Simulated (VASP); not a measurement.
# CdS (Greenockite) (P6_3mc) in VASP: notebook

One crystal, CdS (Greenockite), is run at these levels: LDA; tasks: single point, relaxation of the atoms.

Everything below comes from runs of VASP 6.6.1. Logs are shortened: lines on timing, memory, paths and dates and some standing lists are left out, and cuts for length are marked.

## 1. The cell of the first run

It takes space group P6_3mc (No. 186, hexagonal). The conventional cell has a = 4.150 Å, b = 4.150 Å, c = 6.771 Å, α = 90.00°, β = 90.00°, γ = 120.00°. Cd (site symmetry 3m) has 4 S at 2.54 to 2.55 Å as nearest neighbours. S (site symmetry 3m) has 4 Cd at 2.54 to 2.55 Å as nearest neighbours.

## 2. Single point, LDA (strain zz of +0.005, ions relaxed)

INCAR reads:

```
SYSTEM = CdS
PREC     = Accurate       ! precision mode
ENCUT    = 520            ! plane-wave cutoff, eV
EDIFF    = 1E-6           ! SCF threshold, eV
ISMEAR   = 0              ! smearing method
SIGMA    = 0.01           ! smearing width, eV
LREAL    = .False.        ! projectors in reciprocal space
LASPH    = .True.         ! aspherical terms in the spheres
NELM     = 80             ! most SCF steps
ALGO     = Normal         ! electronic algorithm
ISIF     = 2              ! what is computed and relaxed
LWAVE    = .False.        ! write WAVECAR
LCHARG   = .False.        ! write CHGCAR
GGA      = CA             ! functional
NBANDS   = 26             ! bands
```

KPOINTS reads:

```
Automatic mesh
0
Gamma
  6 6 4
  0 0 0
```

POSCAR reads:

```
CdS
1.0
    4.1499997542      0.0000000000      0.0000000000
   -2.0749998771      3.5940052129      0.0000000000
    0.0000000000      0.0000000000      6.7706850000
Cd S
2 2
Direct
    0.3333333333      0.6666666667     -0.0004893144
    0.6666666667      0.3333333333      0.4995106856
    0.3333333333      0.6666666667      0.3754893144
    0.6666666667      0.3333333333      0.8754893144
```

Potentials or basis: VASP PAW LDA potentials, release 64 (Cd, S).

The run is started by

```sh
> cat potpaw_LDA.64/Cd/POTCAR potpaw_LDA.64/S/POTCAR > POTCAR
> mpirun -np 1 vasp_std > vasp.out
```

OUTCAR:

```text
SYSTEM = CdS
   PREC = Accurate
   ENCUT = 520
   EDIFF = 1E-6
   ISMEAR = 0
   LREAL = .False.
   LASPH = .True.
   NELM = 80
   ISIF = 2
   GGA = CA

 ion  position               nearest neighbor table
   1  0.333  0.667  1.000-   4 2.54   4 2.54   4 2.54   3 2.55
   2  0.667  0.333  0.500-   3 2.54   3 2.54   3 2.54   4 2.55
   3  0.333  0.667  0.375-   2 2.54   2 2.54   2 2.54   1 2.55
   4  0.667  0.333  0.875-   1 2.54   1 2.54   1 2.54   2 2.55

  LATTYP: Found a hexagonal cell.
 ALAT       =     4.1499997542
 C/A-ratio  =     1.6314904581

  Lattice vectors:

 A1 = (   4.1499997542,   0.0000000000,   0.0000000000)
 A2 = (  -2.0749998771,   3.5940052129,   0.0000000000)
 A3 = (   0.0000000000,   0.0000000000,   6.7706850000)

Analysis of symmetry for initial positions (statically):
=====================================================================
 Subroutine PRICEL returns:
 Original cell was already a primitive cell.

 Routine SETGRP: Setting up the symmetry group for a
 hexagonal supercell.

 Subroutine GETGRP returns: Found 12 space group operations
 (whereof  6 operations were pure point group operations)
 out of a pool of 24 trial point group operations.

The static configuration has the point symmetry C_3v.
 The point group associated with its full space group is C_6v.

Analysis of symmetry for dynamics (positions and initial velocities):
=====================================================================
 Subroutine PRICEL returns:
 Original cell was already a primitive cell.

 Routine SETGRP: Setting up the symmetry group for a
 hexagonal supercell.

 Subroutine GETGRP returns: Found 12 space group operations
 (whereof  6 operations were pure point group operations)
 out of a pool of 24 trial point group operations.

The dynamic configuration has the point symmetry C_3v.
 The point group associated with its full space group is C_6v.

 Subroutine INISYM returns: Found 12 space group operations
 (whereof  6 operations are pure point group operations),
 and found     1 'primitive' translations

----------------------------------------------------------------------------------------

                                     Primitive cell

  volume of cell :     100.9856

  direct lattice vectors                    reciprocal lattice vectors
     4.149999754  0.000000000  0.000000000     0.240963870  0.139120555  0.000000000
    -2.074999877  3.594005213  0.000000000     0.000000000  0.278241110  0.000000000
     0.000000000  0.000000000  6.770685000     0.000000000  0.000000000  0.147695543

[... 85 lines left out ...]
   EDIFFG = 0.1E-04   stopping-criterion for IOM
   NSW    =      0    number of steps for IOM
   IBRION =     -1    ionic relax: 0-MD 1-quasi-New 2-CG
   NFREE  =      0    steps in history (QN), initial steepest desc. (CG)
   ISIF   =      2    stress and relaxation
   ISYM   =      2    0-nonsym 1-usesym 2-fastsym
   POTIM  = 0.5000    time-step for ionic-motion
   TEBEG  =    0.0;   TEEND  =   0.0 temperature during run
   PSTRESS=    0.0 pullay stress
   NELECT =      36.0000    total number of electrons
   NUPDOWN=      -1.0000    fix difference up-down
   EMIN   =  10.00;   EMAX   =-10.00  energy-range for DOS
   EFERMI =   0.00;   METHOD = LEGACY
   ISMEAR =     0;   SIGMA  =   0.01  broadening in eV -4-tet -1-fermi 0-gaus
   EFERMI_NEDOS =   21; number of points for ismear=-14 and -15
   IALGO  =     38    algorithm
   IMIX   =      4    mixing-type and parameters
     AMIX     =   0.40;   BMIX     =  1.00
     AMIX_MAG =   1.60;   BMIX_MAG =  1.00
  volume/ion in A,a.u.               =      25.25       170.37
  Fermi-wavevector in a.u.,A,eV,Ry     =   1.160796  2.193586 18.333131  1.347447
  Thomas-Fermi vector in A             =   2.297375
   LORBIT       =      0    0 simple, 1 ext, 2 COOP (PROOUT), +10 PAW based schemes
   GGA     = CA    functional components
   LHFCALC =     F    Hartree Fock is set to
   AEXX    =    0.0000 exact exchange contribution
   IVDW    =     0    specifies the selected vdW correction
   LEPSILON=     F    determine dielectric tensor
   LRPA    =     F    only Hartree local field effects (RPA)
 non-spin polarized calculation
 Gauss-broadening in eV      SIGMA  =   0.01
  energy-cutoff  :      520.00
  volume of cell :      100.99
 maximum number of plane-waves:      2760
 NGX is ok and might be reduce to    32
   NGX = 15   NGY = 15   NGZ = 25

 number of electron      35.9999995 magnetization

 Free energy of the ion-electron system (eV)
  ---------------------------------------------------
  ext. energy  EPLUGINS =         0.00000000
  ---------------------------------------------------
  free energy    TOTEN  =       -14.77054545 eV

  energy without entropy =      -14.77054545  energy(sigma->0) =      -14.77054545

 E-fermi :   1.0754     XC(G=0):  -9.5026

 val. band max:        0.9761470317   @ k =   0.0000   0.0000   0.0000
 cond. band min:       1.8983419019   @ k =   0.0000   0.0000   0.0000
 fundamental gap:      0.9221948703
 Fermi energy:         1.0754264143

 k-point     1 :       0.0000    0.0000    0.0000
  band No.  band energies     occupation
      1     -11.2794      2.00000
      2     -10.8482      2.00000
      3      -6.7238      2.00000
      4      -6.7149      2.00000
      5      -6.7149      2.00000
      6      -6.6341      2.00000
[... 598 lines left out ...]
     25      10.1106      0.00000
     26      10.1106      0.00000

------------------------ aborting loop because EDIFF is reached ----------------------------------------

  FORCE on cell =-STRESS in cart. coord.  units (eV):
  Direction    XX          YY          ZZ          XY          YZ          ZX
  --------------------------------------------------------------------------------------
  -------------------------------------------------------------------------------------
  Total       -1.7910518     -1.7910518     -1.8741425      0.0000000      0.0000000      0.0000000
  in kB      -28.4157643    -28.4157643    -29.7340324      0.0000000      0.0000000      0.0000000
  external PRESSURE =     -28.8551870 kB  Pullay stress =       0.0000000 kB

 VOLUME and BASIS-vectors are now :
 -----------------------------------------------------------------------------
  energy-cutoff  :      520.00
  volume of cell :      100.99
      direct lattice vectors                 reciprocal lattice vectors
     4.149999754  0.000000000  0.000000000     0.240963870  0.139120555  0.000000000
    -2.074999877  3.594005213  0.000000000     0.000000000  0.278241110  0.000000000
     0.000000000  0.000000000  6.770685000     0.000000000  0.000000000  0.147695543

 POSITION                                       TOTAL-FORCE (eV/Angst)
 -----------------------------------------------------------------------------------
     -0.00000      2.39600      6.76737        -0.000000      0.000000      0.000954
      2.07500      1.19800      3.38203         0.000000     -0.000000      0.000954
     -0.00000      2.39600      2.54232         0.000000      0.000000     -0.000954
      2.07500      1.19800      5.92766        -0.000000     -0.000000     -0.000954
 -----------------------------------------------------------------------------------
    total drift:                               -0.000000     -0.000000     -0.000732

  FREE ENERGIE OF THE ION-ELECTRON SYSTEM (eV)
  ---------------------------------------------------
  free  energy   TOTEN  =       -14.7705454495 eV

  energy  without entropy=      -14.7705454495  energy(sigma->0) =      -14.77054545
```

OSZICAR:

```text
N       E                     dE             d eps       ncg     rms          rms(c)
DAV:   1     0.245019053327E+03    0.24502E+03   -0.17379E+04  1092   0.127E+03
DAV:   2    -0.155854121557E+01   -0.24658E+03   -0.23772E+03  1178   0.318E+02
DAV:   3    -0.156421744951E+02   -0.14084E+02   -0.13980E+02  1298   0.761E+01
DAV:   4    -0.158006549319E+02   -0.15848E+00   -0.15833E+00  1218   0.765E+00
DAV:   5    -0.158029415910E+02   -0.22867E-02   -0.22866E-02  1274   0.927E-01    0.110E+01
DAV:   6    -0.148195873020E+02    0.98335E+00   -0.17777E+00  1452   0.142E+01    0.858E+00
DAV:   7    -0.147840673266E+02    0.35520E-01   -0.58746E-01  1146   0.421E+00    0.368E+00
DAV:   8    -0.147724443282E+02    0.11623E-01   -0.85245E-02  1148   0.279E+00    0.475E-01
DAV:   9    -0.147706797310E+02    0.17646E-02   -0.13973E-02  1268   0.146E+00    0.128E-01
DAV:  10    -0.147705342434E+02    0.14549E-03   -0.90941E-04  1210   0.316E-01    0.874E-02
DAV:  11    -0.147705454060E+02   -0.11163E-04   -0.98076E-05  1232   0.590E-02    0.941E-02
DAV:  12    -0.147705454495E+02   -0.43500E-07   -0.91391E-07   836   0.655E-03
   1 F= -.14770545E+02 E0= -.14770545E+02  d E =-.122534E-46
```

Run time: 18 s. Hardware: 1 thread of Intel Xeon 6975P-C (Granite Rapids), shared host; peak memory 0.2 GiB.

Results:

```yaml
Free_energy: -14.7705 eV
Pressure: -2.9 GPa
Band_gap_on_the_k_mesh: 0.92 eV, direct
```

Levels at points of the mesh, in eV from the valence-band top:
```csv
k point,band 16,band 17,band 18,band 19,band 20,band 21
"(0.00, 0.00, 0.00)",-0.05,0.00,0.00,0.92,2.57,6.30
"(0.50, 0.00, 0.00)",-1.87,-1.31,-0.75,3.49,3.68,4.89
"(0.00, 0.00, 0.50)",-0.39,-0.39,-0.39,2.61,2.61,5.95
"(0.50, 0.00, 0.50)",-1.34,-1.34,-1.34,3.24,3.24,5.18
```

## 3. Single point, LDA (strain zz of -0.005, ions relaxed)

INCAR reads:

```
SYSTEM = CdS
ALGO     = Normal         ! electronic algorithm
EDIFF    = 1E-6           ! SCF threshold, eV
ENCUT    = 520            ! plane-wave cutoff, eV
ISIF     = 2              ! what is computed and relaxed
ISMEAR   = 0              ! smearing method
LASPH    = .TRUE.         ! aspherical terms in the spheres
LCHARG   = .FALSE.        ! write CHGCAR
LREAL    = .FALSE.        ! projectors in reciprocal space
LWAVE    = .FALSE.        ! write WAVECAR
NBANDS   = 26             ! bands
NELM     = 80             ! most SCF steps
PREC     = Accurate       ! precision mode
SIGMA    = 0.01           ! smearing width, eV
```

KPOINTS reads:

```
k-points
0
G
  6 6 4
  0 0 0
```

POSCAR reads:

```
CdS
1.0
    4.1499997542      0.0000000000      0.0000000000
   -2.0749998771      3.5940052129      0.0000000000
    0.0000000000      0.0000000000      6.7033150000
Cd S
2 2
Direct
    0.3333333333      0.6666666667     -0.0015331664
    0.6666666667      0.3333333333      0.4984668336
    0.3333333333      0.6666666667      0.3765331664
    0.6666666667      0.3333333333      0.8765331664
```

Potentials or basis: VASP PAW LDA potentials, release 64 (Cd, S).

The run is started by

```sh
> cat potpaw_LDA.64/Cd/POTCAR potpaw_LDA.64/S/POTCAR > POTCAR
> mpirun -np 1 vasp_std > vasp.out
```

Wall time 22 s (1 thread of Intel Xeon 6975P-C (Granite Rapids), shared host); peak memory 0.2 GiB.

It converged, with:

| Item | Value |
| --- | --- |
| Free energy | -14.7865 eV |
| Pressure | -2.5 GPa |
| Band gap on the k mesh | 0.96 eV, direct |

Stress tensor (GPa, compression positive):
```
-2.62  0.00  0.00
 0.00 -2.62  0.00
 0.00  0.00 -2.19
```

Levels at points of the mesh, in eV from the valence-band top:
```tsv
k point	band 15	band 16	band 17	band 18	band 19	band 20	band 21	band 22
(0.00, 0.00, 0.00)	-0.78	-0.02	0.00	0.00	0.96	2.52	6.26	6.26
(0.50, 0.00, 0.00)	-2.68	-1.92	-1.31	-0.77	3.53	3.64	4.93	6.24
(0.00, 0.00, 0.50)	-0.40	-0.40	-0.40	-0.40	2.62	2.62	5.99	5.99
(0.50, 0.00, 0.50)	-1.38	-1.38	-1.32	-1.32	3.27	3.27	5.19	5.19
```

## 4. Single point, LDA (strain hydro of +0.005, ions relaxed)

INCAR reads:

```
SYSTEM = CdS
PREC = Accurate
ENCUT = 520
EDIFF = 1E-6
ISMEAR = 0
SIGMA = 0.01
LREAL = .FALSE.
LASPH = .TRUE.
NELM = 80
ALGO = Normal
ISIF = 2
LWAVE = .FALSE.
LCHARG = .FALSE.
NBANDS = 26
```

KPOINTS reads:

```
regular mesh
0
G
  6 6 4
  0 0 0
```

POSCAR reads:

```
CdS
1.0
    4.1707497530      0.0000000000      0.0000000000
   -2.0853748765      3.6119752389      0.0000000000
    0.0000000000      0.0000000000      6.7706850000
Cd S
2 2
Direct
    0.3333333333      0.6666666667     -0.0010099731
    0.6666666667      0.3333333333      0.4989900269
    0.3333333333      0.6666666667      0.3760099731
    0.6666666667      0.3333333333      0.8760099731
```

The run is started by

```sh
> cat potpaw_LDA.64/Cd/POTCAR potpaw_LDA.64/S/POTCAR > POTCAR
> mpirun -np 1 vasp_std > vasp.out
```

It took 22 s on 1 thread of Intel Xeon 6975P-C (Granite Rapids), shared host; peak memory 0.2 GiB.

Results (log left out):

- Free energy: -14.7504 eV
- Pressure: -3.5 GPa
- Band gap on the k mesh: 0.91 eV, direct

Stress tensor (GPa, compression positive):
```
-3.54  0.00  0.00
 0.00 -3.54  0.00
 0.00  0.00 -3.39
```

Levels at points of the mesh, in eV from the valence-band top:
```csv
k point,band 16,band 17,band 18,band 19,band 20,band 21
"(0.00, 0.00, 0.00)",-0.04,0.00,0.00,0.91,2.52,6.28
"(0.50, 0.00, 0.00)",-1.84,-1.28,-0.74,3.48,3.66,4.92
"(0.00, 0.00, 0.50)",-0.39,-0.39,-0.39,2.59,2.59,5.95
"(0.50, 0.00, 0.50)",-1.32,-1.30,-1.30,3.25,3.25,5.18
```

[end of part 1 of 2]
